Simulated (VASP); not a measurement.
## LaB6: pressure against volume scale, fitted and tested on a withheld row

System: LaB6, 1 La and 6 B in the cell, space group Pm-3m. From the study “LaB6 with r2SCAN: from relaxation to properties”.

Method: r2SCAN; plane waves and PAW (La, B) (VASP 6.6.1). Settings shared by all rows: PAW datasets (La, B), PAW release PBE 64, 5×5×5 k-mesh, ENCUT 420 eV, ISMEAR 0, SIGMA 0.05 eV. Spin-orbit coupling is left out, and with elements this heavy it would split and shift bands near the Fermi level. The k-sampling is coarse for a metal, so the Fermi level, pressures and the shape of the cell carry errors. With an odd electron count and no spin the cell is a metal by construction. Modes at Γ alone can't show that the crystal is stable at other wave vectors. No search among competing phases was made, and a listed structure need not be the one stable at ambient conditions. All values are for a static lattice at zero temperature.

The table, with one value held back:

| volume scale | pressure (GPa) |
| --- | --- |
| 0.94 | 12.64 |
| 0.96 | 8.05 |
| 0.98 | 3.84 |
| 1 | ? |
| 1.02 | -3.48 |
| 1.04 | -6.68 |
| 1.06 | -9.56 |

Q: Fit the rows given and predict the pressure at volume scale = 1.

**Law.** The bulk modulus is B = −dP/d ln V, and it changes with volume, so the pressure is fitted as a parabola in u = ln(V/1). In symbols, P = c0 + c1 u + c2 u², with pressure in GPa.

**Fit.** Least squares on 6 rows gives c0 = 0.0084123, c1 = -183.503 and c2 = 332.223.

| volume scale | u | computed | fit | computed − fit |
| --- | --- | --- | --- | --- |
| 0.94 | -0.061875 | 12.64 | 12.635 | 0.005 |
| 0.96 | -0.040822 | 8.05 | 8.053 | -0.003 |
| 0.98 | -0.020203 | 3.84 | 3.851 | -0.011 |
| 1.02 | 0.019803 | -3.48 | -3.495 | 0.015 |
| 1.04 | 0.039221 | -6.68 | -6.678 | -0.002 |
| 1.06 | 0.058269 | -9.56 | -9.556 | -0.004 |

At V = 1, where u = 0, the slope gives B = −dP/d ln V = 184 GPa. The fit crosses zero pressure at u = 4.6e-5, V = 1.

**Prediction.** At volume scale = 1, u = 0, so the law predicts 0.008 GPa. The computed value is 0.01 GPa, within one unit of its last digit of the prediction. The row lies between fitted rows, so this is an interpolation. The miss is of the size of the rounding of the printed values.

Wall times in the study that this comes from, which may hold more runs than are used here (VASP, SCF, r2SCAN, LaB6, 7 atoms, k-mesh 5×5×5, cutoff 420 eV): 7 runs, 28 to 31 s each, on 4 MPI ranks of Intel Xeon Platinum 8259CL at 2.50GHz (Skylake/Cascade Lake), shared host.

[Hosts, paths, dates, database ids (printed as entryN), source tags and the programs' standing remarks are cut or masked in the printed files.]

[A measured line is paired with the nearest computed mode of its activity, which favours agreement.]

[In band tables of VASP the shares of atoms and orbitals are scaled to a sum of 1 inside the atoms' spheres.]
